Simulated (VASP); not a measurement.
# EuFe2P2 (I4/mmm) in VASP: single point with r2SCAN

Aim: the single point of EuFe2P2 with r2SCAN.

Program: VASP 6.6.1. These are calculated values, not measurements. Logs are shortened: lines on timing, memory, paths and dates and some standing lists are left out, and cuts for length are marked.

## Step 1: The cell of the first run

It takes space group I4/mmm (No. 139, tetragonal). The conventional cell has a = 3.776 Å, b = 3.776 Å, c = 10.745 Å, α = 90.00°, β = 90.00°, γ = 90.00°. Eu (site symmetry 4/mmm) has 10 P at 3.12 to 3.76 Å and 8 Fe at 3.28 Å and 4 Eu at 3.78 Å within 4.1 Å. Within 2.9 Å of Fe (site symmetry -4m2) lie 4 P at 2.17 Å and 4 Fe at 2.67 Å. P (site symmetry 4mm) has 4 Fe at 2.17 Å within 2.9 Å.

## Step 2: Single point, r2SCAN, collinear spin, ferromagnetic start

Input file POSCAR:

```
EuFe2P2
1.0
   -1.8880196800      1.8880196800      5.3723774902
    1.8880196800     -1.8880196800      5.3723774902
    1.8880196800      1.8880196800     -5.3723774902
Eu Fe P
1 2 2
Direct
    0.0000000000      0.0000000000      0.0000000000
    0.7500000000      0.2500000000      0.5000000000
    0.2500000000      0.7500000000      0.5000000000
    0.6498757010      0.6498757010      0.0000000000
    0.3501242990      0.3501242990      0.0000000000
```

Input file INCAR.step1:

```
  PREC = Accurate
  ENCUT = 520
  ISMEAR = 0
  SIGMA = 0.1
  LREAL = F
  LASPH = T
  NELM = 150
  ISPIN = 2
  MAGMOM = 7 4 4 0 0
  LMAXMIX = 6
  NBANDS = 34
  GGA = PE
  ALGO = Normal
  EDIFF = 1E-4
  LWAVE = T
  LCHARG = F
  KPAR = 4
```

Input file INCAR.step2:

```
  PREC = Accurate
  ENCUT = 520
  EDIFF = 1E-6
  ISMEAR = 0
  SIGMA = 0.1
  LREAL = F
  LASPH = T
  NELM = 150
  ALGO = Normal
  ISIF = 2
  LWAVE = F
  LCHARG = T
  ISPIN = 2
  MAGMOM = 7 4 4 0 0
  LORBIT = 11
  LMAXMIX = 6
  METAGGA = R2SCAN
  LMIXTAU = T
  LVHAR = T
  NBANDS = 34
  ISTART = 1
  KPAR = 4
```

Input file KPOINTS:

```
regular mesh
0
Gamma
  12 12 12
```

Potentials or basis: VASP PAW PBE potentials, release 64 (Eu, Fe, P).

Launch:

```console
cat potpaw_PBE.64/Eu/POTCAR potpaw_PBE.64/Fe/POTCAR potpaw_PBE.64/P/POTCAR > POTCAR
cp INCAR.step1 INCAR
mpirun -np 4 vasp_std > vasp.out
cp INCAR.step2 INCAR
mpirun -np 4 vasp_std > vasp.out
```

OUTCAR:

```text
PREC = Accurate
   ENCUT = 520
   EDIFF = 1E-6
   ISMEAR = 0
   LREAL = F
   LASPH = T
   NELM = 150
   ISIF = 2
   ISPIN = 2
   LORBIT = 11
   METAGGA = R2SCAN
   ISTART = 1

 ion  position               nearest neighbor table
   1  0.000  0.000  0.000-   4 3.12   5 3.12   4 3.12   5 3.12   4 3.12   5 3.12   5 3.12   4 3.12
                             2 3.28   3 3.28   2 3.28   3 3.28   2 3.28   2 3.28   3 3.28   3 3.28
   2  0.750  0.250  0.500-   4 2.17   5 2.17   5 2.17   4 2.17   3 2.67   3 2.67   3 2.67   3 2.67
                             1 3.28   1 3.28   1 3.28   1 3.28
   3  0.250  0.750  0.500-   4 2.17   5 2.17   5 2.17   4 2.17   2 2.67   2 2.67   2 2.67   2 2.67
                             1 3.28   1 3.28   1 3.28   1 3.28
   4  0.650  0.650  0.000-   2 2.17   3 2.17   3 2.17   2 2.17   1 3.12   1 3.12   1 3.12   1 3.12

   5  0.350  0.350  0.000-   2 2.17   3 2.17   3 2.17   2 2.17   1 3.12   1 3.12   1 3.12   1 3.12

  LATTYP: Found a body centered tetragonal cell.
 ALAT       =     3.7760393600
 C/A-ratio  =     2.8455092641

  Lattice vectors:

 A1 = (  -1.8880196800,   1.8880196800,   5.3723774902)
 A2 = (   1.8880196800,  -1.8880196800,   5.3723774902)
 A3 = (   1.8880196800,   1.8880196800,  -5.3723774902)

Analysis of symmetry for initial positions (statically):
=====================================================================
 Subroutine PRICEL returns:
 Original cell was already a primitive cell.

 Routine SETGRP: Setting up the symmetry group for a
 body centered tetragonal supercell.

 Subroutine GETGRP returns: Found 16 space group operations
 (whereof 16 operations were pure point group operations)
 out of a pool of 16 trial point group operations.

The static configuration has the point symmetry D_4h.

Analysis of symmetry for dynamics (positions and initial velocities):
=====================================================================
 Subroutine PRICEL returns:
 Original cell was already a primitive cell.

 Routine SETGRP: Setting up the symmetry group for a
 body centered tetragonal supercell.

 Subroutine GETGRP returns: Found 16 space group operations
 (whereof 16 operations were pure point group operations)
 out of a pool of 16 trial point group operations.

The dynamic configuration has the point symmetry D_4h.

Analysis of structural, dynamic, and magnetic symmetry:
=====================================================================
 Subroutine PRICEL returns:
 Original cell was already a primitive cell.

 Routine SETGRP: Setting up the symmetry group for a
 body centered tetragonal supercell.

 Subroutine GETGRP returns: Found 16 space group operations
 (whereof 16 operations were pure point group operations)
 out of a pool of 16 trial point group operations.

The overall configuration has the point symmetry D_4h.

 Subroutine INISYM returns: Found 16 space group operations
 (whereof 16 operations are pure point group operations),
 and found     1 'primitive' translations

----------------------------------------------------------------------------------------

                                     Primitive cell

  volume of cell :      76.6019

  direct lattice vectors                    reciprocal lattice vectors
    -1.888019680  1.888019680  5.372377490     0.000000000  0.264827748  0.093068665
     1.888019680 -1.888019680  5.372377490     0.264827748  0.000000000  0.093068665
     1.888019680  1.888019680 -5.372377490     0.264827748  0.264827748  0.000000000

  length of vectors
     5.999306337  5.999306337  5.999306337     0.280705384  0.280705384  0.374522993

  position of ions in fractional coordinates (direct lattice)
     0.000000000  0.000000000  0.000000000
     0.750000000  0.250000000  0.500000000
     0.250000000  0.750000000  0.500000000
     0.649875701  0.649875701  0.000000000
     0.350124299  0.350124299  0.000000000

  ion indices of the primitive-cell ions
   primitive index   ion index
                 1           1
                 2           2
                 3           3
                 4           4
                 5           5

[... 51 lines left out ...]
 -0.416667  0.166667  0.000000     16.000000
 [... further k-points ...]
   k-points           NKPTS =    163   k-points in BZ     NKDIM =    163   number of bands    NBANDS=     34
   number of dos      NEDOS =    301   number of ions     NIONS =      5
   total plane-waves  NPLWV = 110592
   dimension x,y,z NGX =    48 NGY =   48 NGZ =   48
   dimension x,y,z NGXF=    96 NGYF=   96 NGZF=   96
   ions per type =               1   2   2
   NGX,Y,Z   is equivalent  to a cutoff of  13.30, 13.30, 13.30 a.u.
   NGXF,Y,Z  is equivalent  to a cutoff of  26.60, 26.60, 26.60 a.u.
 SYSTEM =  unknown system
   PREC   = accura    normal or accurate (medium, high low for compatibility)
   ISTART =      1    job   : 0-new  1-cont  2-samecut
   ICHARG =      0    charge: 1-file 2-atom 10-const
   ISPIN  =      2    spin polarized calculation?
   LNONCOLLINEAR =      F non collinear calculations
   LSORBIT =      F    spin-orbit coupling
   LASPH  =      T    aspherical Exc in radial PAW
   ENCUT  =  520.0 eV  38.22 Ry    6.18 a.u.  11.15 11.15 11.15*2*pi/ulx,y,z
   NELM   =    150;   NELMIN=  2; NELMDL=  0     # of ELM steps
   EDIFF  = 0.1E-05   stopping-criterion for ELM
   LREAL  =      F    real-space projection
   EDIFFG = 0.1E-04   stopping-criterion for IOM
   NSW    =      0    number of steps for IOM
   IBRION =     -1    ionic relax: 0-MD 1-quasi-New 2-CG
   NFREE  =      0    steps in history (QN), initial steepest desc. (CG)
   ISIF   =      2    stress and relaxation
   ISYM   =      2    0-nonsym 1-usesym 2-fastsym
   POTIM  = 0.5000    time-step for ionic-motion
   TEBEG  =    0.0;   TEEND  =   0.0 temperature during run
   PSTRESS=    0.0 pullay stress
   NELECT =      43.0000    total number of electrons
   NUPDOWN=      -1.0000    fix difference up-down
   EMIN   =  10.00;   EMAX   =-10.00  energy-range for DOS
   EFERMI =   0.00;   METHOD = LEGACY
   ISMEAR =     0;   SIGMA  =   0.10  broadening in eV -4-tet -1-fermi 0-gaus
   EFERMI_NEDOS =   21; number of points for ismear=-14 and -15
   IALGO  =     38    algorithm
   IMIX   =      4    mixing-type and parameters
     AMIX     =   0.40;   BMIX     =  1.00
     AMIX_MAG =   1.60;   BMIX_MAG =  1.00
  volume/ion in A,a.u.               =      15.32       103.39
  Fermi-wavevector in a.u.,A,eV,Ry     =   1.350469  2.552015 24.813833  1.823765
  Thomas-Fermi vector in A             =   2.477970
   LORBIT       =     11    0 simple, 1 ext, 2 COOP (PROOUT), +10 PAW based schemes
   METAGGA = R2SCAN    functional components
   LHFCALC =     F    Hartree Fock is set to
   AEXX    =    0.0000 exact exchange contribution
   IVDW    =     0    specifies the selected vdW correction
   LEPSILON=     F    determine dielectric tensor
   LRPA    =     F    only Hartree local field effects (RPA)
 spin polarized calculation
 Gauss-broadening in eV      SIGMA  =   0.10
  energy-cutoff  :      520.00
  volume of cell :       76.60
 maximum number of plane-waves:      2078
 NGX is ok and might be reduce to    48
   NGX = 23   NGY = 23   NGZ = 23

 number of electron      43.0000003 magnetization       6.7929711

 Free energy of the ion-electron system (eV)
  ---------------------------------------------------
  ext. energy  EPLUGINS =         0.00000000
  ---------------------------------------------------
  free energy    TOTEN  =       -90.39079262 eV

  energy without entropy =      -90.37655659  energy(sigma->0) =      -90.38367460

 E-fermi :   6.7154     XC(G=0): -12.4192

 val. band max:        6.7134766602   @ k =   0.1667   0.1667   0.1667
 cond. band min:       6.7189555461   @ k =  -0.2500   0.4167   0.2500
 fundamental gap:      0.0054788859
 Fermi energy:         6.7153544157

 spin component 1

 k-point     1 :       0.0000    0.0000    0.0000
  band No.  band energies     occupation
      1     -35.9964      1.00000
      2     -14.1581      1.00000
      3     -14.0408      1.00000
      4     -14.0408      1.00000
      5      -6.9327      1.00000
      6      -4.2659      1.00000
[... 853 lines left out ...]
     32      11.4070      0.00000
     33      11.8449      0.00000

 [... further k-points ...]

 spin component 2

 k-point     1 :       0.0000    0.0000    0.0000
  band No.  band energies     occupation
      1     -32.3888      1.00000
      2     -11.7097      1.00000
      3     -11.4901      1.00000
      4     -11.4901      1.00000
      5      -6.8943      1.00000
      6      -4.2255      1.00000
[... 853 lines left out ...]
     32      12.9228      0.00000
     33      13.0285      0.00000

 [... further k-points ...]

 [bands above 33 left out]

------------------------ aborting loop because EDIFF is reached ----------------------------------------

  FORCE on cell =-STRESS in cart. coord.  units (eV):
  Direction    XX          YY          ZZ          XY          YZ          ZX
  --------------------------------------------------------------------------------------
  -------------------------------------------------------------------------------------
  Total        0.0281544      0.0281544     -0.0750180      0.0000000      0.0000000      0.0000000
  in kB        0.5888677      0.5888677     -1.5690483      0.0000000      0.0000000      0.0000000
  external PRESSURE =      -0.1304376 kB  Pullay stress =       0.0000000 kB

 VOLUME and BASIS-vectors are now :
 -----------------------------------------------------------------------------
  energy-cutoff  :      520.00
  volume of cell :       76.60
      direct lattice vectors                 reciprocal lattice vectors
    -1.888019680  1.888019680  5.372377490     0.000000000  0.264827748  0.093068665
     1.888019680 -1.888019680  5.372377490     0.264827748  0.000000000  0.093068665
     1.888019680  1.888019680 -5.372377490     0.264827748  0.264827748  0.000000000

 POSITION                                       TOTAL-FORCE (eV/Angst)
 -----------------------------------------------------------------------------------
      0.00000      0.00000      0.00000         0.000000      0.000000      0.000000
      0.00000      1.88802      2.68619         0.000000      0.000000      0.000000
      1.88802      0.00000      2.68619         0.000000      0.000000      0.000000
      0.00000      0.00000      6.98276        -0.000000     -0.000000     -0.031850
      0.00000      0.00000      3.76200        -0.000000     -0.000000      0.031850
 -----------------------------------------------------------------------------------
    total drift:                                0.000000     -0.000000      0.000000

  FREE ENERGIE OF THE ION-ELECTRON SYSTEM (eV)
  ---------------------------------------------------
  free  energy   TOTEN  =       -90.3907926153 eV

  energy  without entropy=      -90.3765565861  energy(sigma->0) =      -90.38367460

 total charge

# of ion       s       p       d       f       tot
--------------------------------------------------
    1        2.039   5.793   0.391   6.580  14.803
    2        0.472   0.665   6.608   0.000   7.745
    3        0.472   0.665   6.608   0.000   7.745
    4        1.016   1.520   0.000   0.000   2.536
    5        1.016   1.520   0.000   0.000   2.536
--------------------------------------------------
tot          5.014  10.163  13.606   6.580  35.364

 magnetization (x)

# of ion       s       p       d       f       tot
--------------------------------------------------
    1       -0.022  -0.181   0.107   6.544   6.448
    2       -0.004   0.004  -0.069   0.000  -0.069
    3       -0.004   0.004  -0.069   0.000  -0.069
    4       -0.008  -0.022   0.000   0.000  -0.030
    5       -0.008  -0.022   0.000   0.000  -0.030
--------------------------------------------------
tot         -0.048  -0.217  -0.030   6.544   6.249
```

Wall time 26 min (4 MPI ranks of AMD EPYC 9R45 (Zen 5), shared host); peak memory 0.98 GiB.

What came out:

- Free energy: -90.3908 eV
- Pressure: 0.0 GPa
- Largest force: 0.032 eV/Å
- Net moment: 6.79 μB per cell
- Site moments: Eu +6.45; Fe -0.07; P -0.03 μB
- Valence electrons inside the program's atomic spheres: Eu 14.80; Fe 7.75; P 2.54

Forces on the atoms (eV/Å):
```
Eu   0.000  0.000  0.000
Fe   0.000  0.000  0.000
Fe   0.000  0.000  0.000
P    0.000  0.000 -0.032
P    0.000  0.000  0.032
```

Levels at points of the mesh, in eV from the Fermi level:
Spin up:
| k point | band 23 | band 24 | band 25 | band 26 | band 27 | band 28 |
| --- | --- | --- | --- | --- | --- | --- |
| (0.00, 0.00, 0.00) | -0.27 | -0.27 | -0.11 | -0.07 | 0.81 | 3.02 |
| (0.50, 0.00, 0.00) | -0.40 | -0.34 | -0.18 | 0.90 | 1.13 | 1.85 |
| (0.50, 0.50, 0.00) | -0.40 | -0.38 | -0.33 | -0.31 | 0.11 | 1.08 |
| (0.50, 0.50, 0.50) | -0.42 | 0.25 | 0.25 | 0.81 | 1.32 | 1.41 |
Spin down:
```
           k point  band 15  band 16  band 17  band 18  band 19  band 20  band 21  band 22
(0.00, 0.00, 0.00)    -0.90    -0.58    -0.23    -0.23     0.73     0.80     2.81     2.81
(0.50, 0.00, 0.00)    -1.70    -1.62    -1.08    -0.85     1.16     1.37     1.53     2.37
(0.50, 0.50, 0.00)    -1.94    -1.16    -0.70    -0.70    -0.68    -0.67     0.98     1.00
(0.50, 0.50, 0.50)    -0.54    -0.16     0.03     0.03     0.73     0.98     1.94     3.18
```

Caveat: the PAW data sets were made with another functional, which shifts forces and pressure a little; spin-orbit coupling is left out, which moves the levels of the heavy elements; semilocal functionals describe open f shells poorly, which spoils levels, moments and volumes; the run started ferromagnetic, and an antiferromagnetic order may lie lower in energy.
